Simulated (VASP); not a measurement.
# LaGe3Ru (I4mm) in VASP: single point with PBEsol

Aim: the single point of LaGe3Ru with PBEsol.

Everything below comes from runs of VASP 6.6.1. Logs are shortened: lines on timing, memory, paths and dates and some standing lists are left out, and cuts for length are marked.

### Step 1. The cell of the first run

It takes space group I4mm (No. 107, tetragonal). Conventional cell: a = 4.393 Å, b = 4.393 Å, c = 10.088 Å, α = 90.00°, β = 90.00°, γ = 90.00°. Within 3.2 Å of Ge (site symmetry 4mm) lie 1 Ru at 2.36 Å and 4 Ge at 2.75 Å and 4 La at 3.20 Å. Ge (site symmetry 2mm) has 2 Ru at 2.42 Å and 6 Ge at 2.75 to 3.11 Å and 4 La at 3.26 to 3.43 Å within 3.5 Å. Within 4.4 Å of La (site symmetry 4mm) lie 13 Ge at 3.20 to 4.29 Å and 5 Ru at 3.44 to 3.50 Å and 4 La at 4.39 Å. Ru (site symmetry 4mm) has 5 Ge at 2.36 to 2.42 Å within 3.1 Å.

### Step 2. Single point, PBEsol

Contents of INCAR:

```
ALGO     = Normal         # electronic algorithm
EDIFF    = 1E-6           # SCF threshold, eV
ENCUT    = 520            # plane-wave cutoff, eV
GGA      = PS             # functional
ISIF     = 2              # what is computed and relaxed
ISMEAR   = 0              # smearing method
LASPH    = T              # aspherical terms in the spheres
LCHARG   = F              # write CHGCAR
LREAL    = F              # projectors in reciprocal space
LWAVE    = F              # write WAVECAR
NBANDS   = 42             # bands
NELM     = 60             # most SCF steps
PREC     = Accurate       # precision mode
SIGMA    = 0.05           # smearing width, eV
```

Contents of KPOINTS:

```
k-points
0
Gamma
  10 10 10
```

Contents of POSCAR:

```
LaGe3Ru
1.0
   -2.1966393346      2.1966393346      5.0442449095
    2.1966393346     -2.1966393346      5.0442449095
    2.1966393346      2.1966393346     -5.0442449095
Ge La Ru
3 1 1
Direct
    0.4243694091      0.4243694091      0.0000000000
    0.2596414096      0.7596414096      0.5000000000
    0.7596414096      0.2596414096      0.5000000000
    0.9989543611      0.9989543611      0.0000000000
    0.6583924206      0.6583924206      0.0000000000
```

Potentials or basis: VASP PAW PBE potentials, release 64 (Ge_d, La, Ru_pv).

On the command line:

```sh
> cat potpaw_PBE.64/Ge_d/POTCAR potpaw_PBE.64/La/POTCAR potpaw_PBE.64/Ru_pv/POTCAR > POTCAR
> mpirun -np 1 vasp_std > vasp.out
```

OUTCAR:

```text
EDIFF = 1E-6
   ENCUT = 520
   GGA = PS
   ISIF = 2
   ISMEAR = 0
   LASPH = T
   LREAL = F
   NELM = 60
   PREC = Accurate

 ion  position               nearest neighbor table
   1  0.424  0.424  0.000-   5 2.36   3 2.75   2 2.75   2 2.75   3 2.75   4 3.20   4 3.20   4 3.20
                             4 3.20
   2  0.260  0.760  0.500-   5 2.42   5 2.42   1 2.75   1 2.75   4 3.26   4 3.26
   3  0.760  0.260  0.500-   5 2.42   5 2.42   1 2.75   1 2.75   4 3.26   4 3.26
   4  0.999  0.999  0.000-   1 3.20   1 3.20   1 3.20   1 3.20   3 3.26   2 3.26   2 3.26   3 3.26
                             5 3.44   5 3.50   5 3.50   5 3.50   5 3.50
   5  0.658  0.658  0.000-   1 2.36   3 2.42   2 2.42   2 2.42   3 2.42   4 3.44   4 3.50   4 3.50
                             4 3.50   4 3.50

  LATTYP: Found a body centered tetragonal cell.
 ALAT       =     4.3932786692
 C/A-ratio  =     2.2963464371

  Lattice vectors:

 A1 = (  -2.1966393346,   2.1966393346,   5.0442449095)
 A2 = (   2.1966393346,  -2.1966393346,   5.0442449095)
 A3 = (   2.1966393346,   2.1966393346,  -5.0442449095)

Analysis of symmetry for initial positions (statically):
=====================================================================
 Subroutine PRICEL returns:
 Original cell was already a primitive cell.

 Routine SETGRP: Setting up the symmetry group for a
 body centered tetragonal supercell.

 Subroutine GETGRP returns: Found  8 space group operations
 (whereof  8 operations were pure point group operations)
 out of a pool of 16 trial point group operations.

The static configuration has the point symmetry C_4v.

Analysis of symmetry for dynamics (positions and initial velocities):
=====================================================================
 Subroutine PRICEL returns:
 Original cell was already a primitive cell.

 Routine SETGRP: Setting up the symmetry group for a
 body centered tetragonal supercell.

 Subroutine GETGRP returns: Found  8 space group operations
 (whereof  8 operations were pure point group operations)
 out of a pool of 16 trial point group operations.

The dynamic configuration has the point symmetry C_4v.

 Subroutine INISYM returns: Found  8 space group operations
 (whereof  8 operations are pure point group operations),
 and found     1 'primitive' translations

----------------------------------------------------------------------------------------

                                     Primitive cell

  volume of cell :      97.3585

  direct lattice vectors                    reciprocal lattice vectors
    -2.196639335  2.196639335  5.044244909     0.000000000  0.227620435  0.099122864
     2.196639335 -2.196639335  5.044244909     0.227620435  0.000000000  0.099122864
     2.196639335  2.196639335 -5.044244909     0.227620435  0.227620435  0.000000000

  length of vectors
     5.924091107  5.924091107  5.924091107     0.248266801  0.248266801  0.321903906

  position of ions in fractional coordinates (direct lattice)
     0.424369409  0.424369409  0.000000000
     0.259641410  0.759641410  0.500000000
     0.759641410  0.259641410  0.500000000
     0.998954361  0.998954361  0.000000000
     0.658392421  0.658392421  0.000000000

  ion indices of the primitive-cell ions
   primitive index   ion index
                 1           1
                 2           2
                 3           3
                 4           4
                 5           5

----------------------------------------------------------------------------------------

 KPOINTS: k-points

Automatic generation of k-mesh.
 Grid dimensions read from file:
 generate k-points for:   10   10   10

 Generating k-lattice:

  Cartesian coordinates                     Fractional coordinates (reciprocal lattice)
     0.000000000  0.022762043  0.009912286     0.100000000  0.000000000  0.000000000
     0.022762043  0.000000000  0.009912286     0.000000000  0.100000000  0.000000000
     0.022762043  0.022762043  0.000000000     0.000000000  0.000000000  0.100000000

  Length of vectors
     0.024826680  0.024826680  0.032190391

  Shift w.r.t. Gamma in fractional coordinates (k-lattice)
     0.000000000  0.000000000  0.000000000

 Subroutine IBZKPT returns following result:
 ===========================================

 Found    102 irreducible k-points:

 Following reciprocal coordinates:
            Coordinates               Weight
  0.000000  0.000000  0.000000      1.000000
  0.100000 -0.000000  0.000000      8.000000
  0.200000 -0.000000  0.000000      8.000000
  0.300000 -0.000000  0.000000      8.000000
  0.400000 -0.000000  0.000000      8.000000
  0.500000 -0.000000  0.000000      4.000000
[... 16 lines left out ...]
  0.300000  0.300000  0.000000      8.000000
  0.400000  0.300000  0.000000     16.000000
 [... further k-points ...]
   k-points           NKPTS =    102   k-points in BZ     NKDIM =    102   number of bands    NBANDS=     42
   number of dos      NEDOS =    301   number of ions     NIONS =      5
   total plane-waves  NPLWV = 110592
   dimension x,y,z NGX =    48 NGY =   48 NGZ =   48
   dimension x,y,z NGXF=    96 NGYF=   96 NGZF=   96
   ions per type =               3   1   1
   NGX,Y,Z   is equivalent  to a cutoff of  13.47, 13.47, 13.47 a.u.
   NGXF,Y,Z  is equivalent  to a cutoff of  26.94, 26.94, 26.94 a.u.
 SYSTEM =  unknown system
   PREC   = accura    normal or accurate (medium, high low for compatibility)
   ISTART =      0    job   : 0-new  1-cont  2-samecut
   ICHARG =      2    charge: 1-file 2-atom 10-const
   ISPIN  =      1    spin polarized calculation?
   LNONCOLLINEAR =      F non collinear calculations
   LSORBIT =      F    spin-orbit coupling
   LASPH  =      T    aspherical Exc in radial PAW
   ENCUT  =  520.0 eV  38.22 Ry    6.18 a.u.  11.01 11.01 11.01*2*pi/ulx,y,z
   NELM   =     60;   NELMIN=  2; NELMDL= -5     # of ELM steps
   EDIFF  = 0.1E-05   stopping-criterion for ELM
   LREAL  =      F    real-space projection
   EDIFFG = 0.1E-04   stopping-criterion for IOM
   NSW    =      0    number of steps for IOM
   IBRION =     -1    ionic relax: 0-MD 1-quasi-New 2-CG
   NFREE  =      0    steps in history (QN), initial steepest desc. (CG)
   ISIF   =      2    stress and relaxation
   ISYM   =      2    0-nonsym 1-usesym 2-fastsym
   POTIM  = 0.5000    time-step for ionic-motion
   TEBEG  =    0.0;   TEEND  =   0.0 temperature during run
   PSTRESS=    0.0 pullay stress
   NELECT =      67.0000    total number of electrons
   NUPDOWN=      -1.0000    fix difference up-down
   EMIN   =  10.00;   EMAX   =-10.00  energy-range for DOS
   EFERMI =   0.00;   METHOD = LEGACY
   ISMEAR =     0;   SIGMA  =   0.05  broadening in eV -4-tet -1-fermi 0-gaus
   EFERMI_NEDOS =   21; number of points for ismear=-14 and -15
   IALGO  =     38    algorithm
   IMIX   =      4    mixing-type and parameters
     AMIX     =   0.40;   BMIX     =  1.00
     AMIX_MAG =   1.60;   BMIX_MAG =  1.00
  volume/ion in A,a.u.               =      19.47       131.40
  Fermi-wavevector in a.u.,A,eV,Ry     =   1.445357  2.731329 28.423354  2.089058
  Thomas-Fermi vector in A             =   2.563548
   LORBIT       =      0    0 simple, 1 ext, 2 COOP (PROOUT), +10 PAW based schemes
   GGA     = PS    functional components
   LHFCALC =     F    Hartree Fock is set to
   AEXX    =    0.0000 exact exchange contribution
   IVDW    =     0    specifies the selected vdW correction
   LEPSILON=     F    determine dielectric tensor
   LRPA    =     F    only Hartree local field effects (RPA)
 non-spin polarized calculation
 Gauss-broadening in eV      SIGMA  =   0.05
  energy-cutoff  :      520.00
  volume of cell :       97.36
 maximum number of plane-waves:      2650
 NGX is ok and might be reduce to    48
   NGX = 23   NGY = 23   NGZ = 23

 number of electron      66.9999996 magnetization

 Free energy of the ion-electron system (eV)
  ---------------------------------------------------
  ext. energy  EPLUGINS =         0.00000000
  ---------------------------------------------------
  free energy    TOTEN  =       -33.66038663 eV

  energy without entropy =      -33.65733482  energy(sigma->0) =      -33.65886072

 E-fermi :   8.4771     XC(G=0): -11.6466

 val. band max:        8.4598840439   @ k =  -0.1000   0.4000   0.1000
 cond. band min:       8.4815147559   @ k =  -0.1000   0.2000   0.1000
 fundamental gap:      0.0216307121
 Fermi energy:         8.4770770303

 k-point     1 :       0.0000    0.0000    0.0000
  band No.  band energies     occupation
      1     -33.6522      2.00000
      2     -33.6493      2.00000
      3     -33.6493      2.00000
      4     -23.8885      2.00000
      5     -15.8229      2.00000
      6     -15.8060      2.00000
[... 34 lines left out ...]
     41      11.0079      0.00000
     42      11.0522      0.00000

 k-point     2 :       0.1000   -0.0000    0.0000
  band No.  band energies     occupation
      1     -33.6522      2.00000
      2     -33.6496      2.00000
      3     -33.6493      2.00000
      4     -23.8873      2.00000
      5     -15.8224      2.00000
      6     -15.8036      2.00000
[... 34 lines left out ...]
     41      11.0202      0.00000
     42      11.0607      0.00000

 k-point     3 :       0.2000   -0.0000    0.0000
  band No.  band energies     occupation
      1     -33.6521      2.00000
      2     -33.6503      2.00000
      3     -33.6493      2.00000
      4     -23.8840      2.00000
      5     -15.8204      2.00000
      6     -15.7991      2.00000
[... 34 lines left out ...]
     41      11.0376      0.00000
     42      11.1430      0.00000

 k-point     4 :       0.3000   -0.0000    0.0000
  band No.  band energies     occupation
      1     -33.6522      2.00000
      2     -33.6510      2.00000
      3     -33.6493      2.00000
      4     -23.8800      2.00000
      5     -15.8164      2.00000
      6     -15.7980      2.00000
[... 844 lines left out ...]
     41      11.0422      0.00000
     42      11.1344      0.00000

 k-point    23 :       0.3000    0.3000    0.0000
  band No.  band energies     occupation
      1     -33.6521      2.00000
      2     -33.6515      2.00000
      3     -33.6504      2.00000
      4     -23.8726      2.00000
      5     -15.8159      2.00000
      6     -15.8019      2.00000
[... 34 lines left out ...]
     41      11.0194      0.00000
     42      11.2135      0.00000

 k-point    24 :       0.4000    0.3000    0.0000
  band No.  band energies     occupation
      1     -33.6525      2.00000
      2     -33.6518      2.00000
      3     -33.6504      2.00000
      4     -23.8699      2.00000
      5     -15.8125      2.00000
      6     -15.8038      2.00000
[... 34 lines left out ...]
     41      11.0215      0.00000
     42      11.2206      0.00000

 [... further k-points ...]

------------------------ aborting loop because EDIFF is reached ----------------------------------------

  FORCE on cell =-STRESS in cart. coord.  units (eV):
  Direction    XX          YY          ZZ          XY          YZ          ZX
  --------------------------------------------------------------------------------------
  -------------------------------------------------------------------------------------
  Total        0.0195676      0.0195676      0.0081252      0.0000000      0.0000000      0.0000000
  in kB        0.3220144      0.3220144      0.1337114      0.0000000      0.0000000      0.0000000
  external PRESSURE =       0.2592467 kB  Pullay stress =       0.0000000 kB

 VOLUME and BASIS-vectors are now :
 -----------------------------------------------------------------------------
  energy-cutoff  :      520.00
  volume of cell :       97.36
      direct lattice vectors                 reciprocal lattice vectors
    -2.196639335  2.196639335  5.044244909     0.000000000  0.227620435  0.099122864
     2.196639335 -2.196639335  5.044244909     0.227620435  0.000000000  0.099122864
     2.196639335  2.196639335 -5.044244909     0.227620435  0.227620435  0.000000000

 POSITION                                       TOTAL-FORCE (eV/Angst)
 -----------------------------------------------------------------------------------
      0.00000      0.00000      4.28125         0.000000      0.000000      0.002639
      2.19664      0.00000      2.61939        -0.000000     -0.000000      0.001274
      0.00000      2.19664      2.61939        -0.000000     -0.000000      0.001274
      0.00000      0.00000     10.07794        -0.000000     -0.000000      0.000351
      0.00000      0.00000      6.64219         0.000000      0.000000     -0.005538
 -----------------------------------------------------------------------------------
    total drift:                                0.000002      0.000002     -0.000533

  FREE ENERGIE OF THE ION-ELECTRON SYSTEM (eV)
  ---------------------------------------------------
  free  energy   TOTEN  =       -33.6603866285 eV

  energy  without entropy=      -33.6573348164  energy(sigma->0) =      -33.65886072
```

It took 13 min on 1 thread of AMD EPYC 7R13 (Zen 3), shared host; peak memory 0.6 GiB.

Results:

```
Free energy            : -33.6604 eV
Pressure               : 0.0 GPa
Largest force          : 0.006 eV/Å
Band gap on the k mesh : zero (an odd number of electrons rules out a gap without spin polarisation)
```

Forces on the atoms (eV/Å):
```
Ge   0.000  0.000  0.003
Ge   0.000  0.000  0.001
Ge   0.000  0.000  0.001
La   0.000  0.000  0.000
Ru   0.000  0.000 -0.006
```

Caveat: the PAW data sets were made with another functional, which shifts forces and pressure a little; spin-orbit coupling is left out, which moves the levels of the heavy elements.
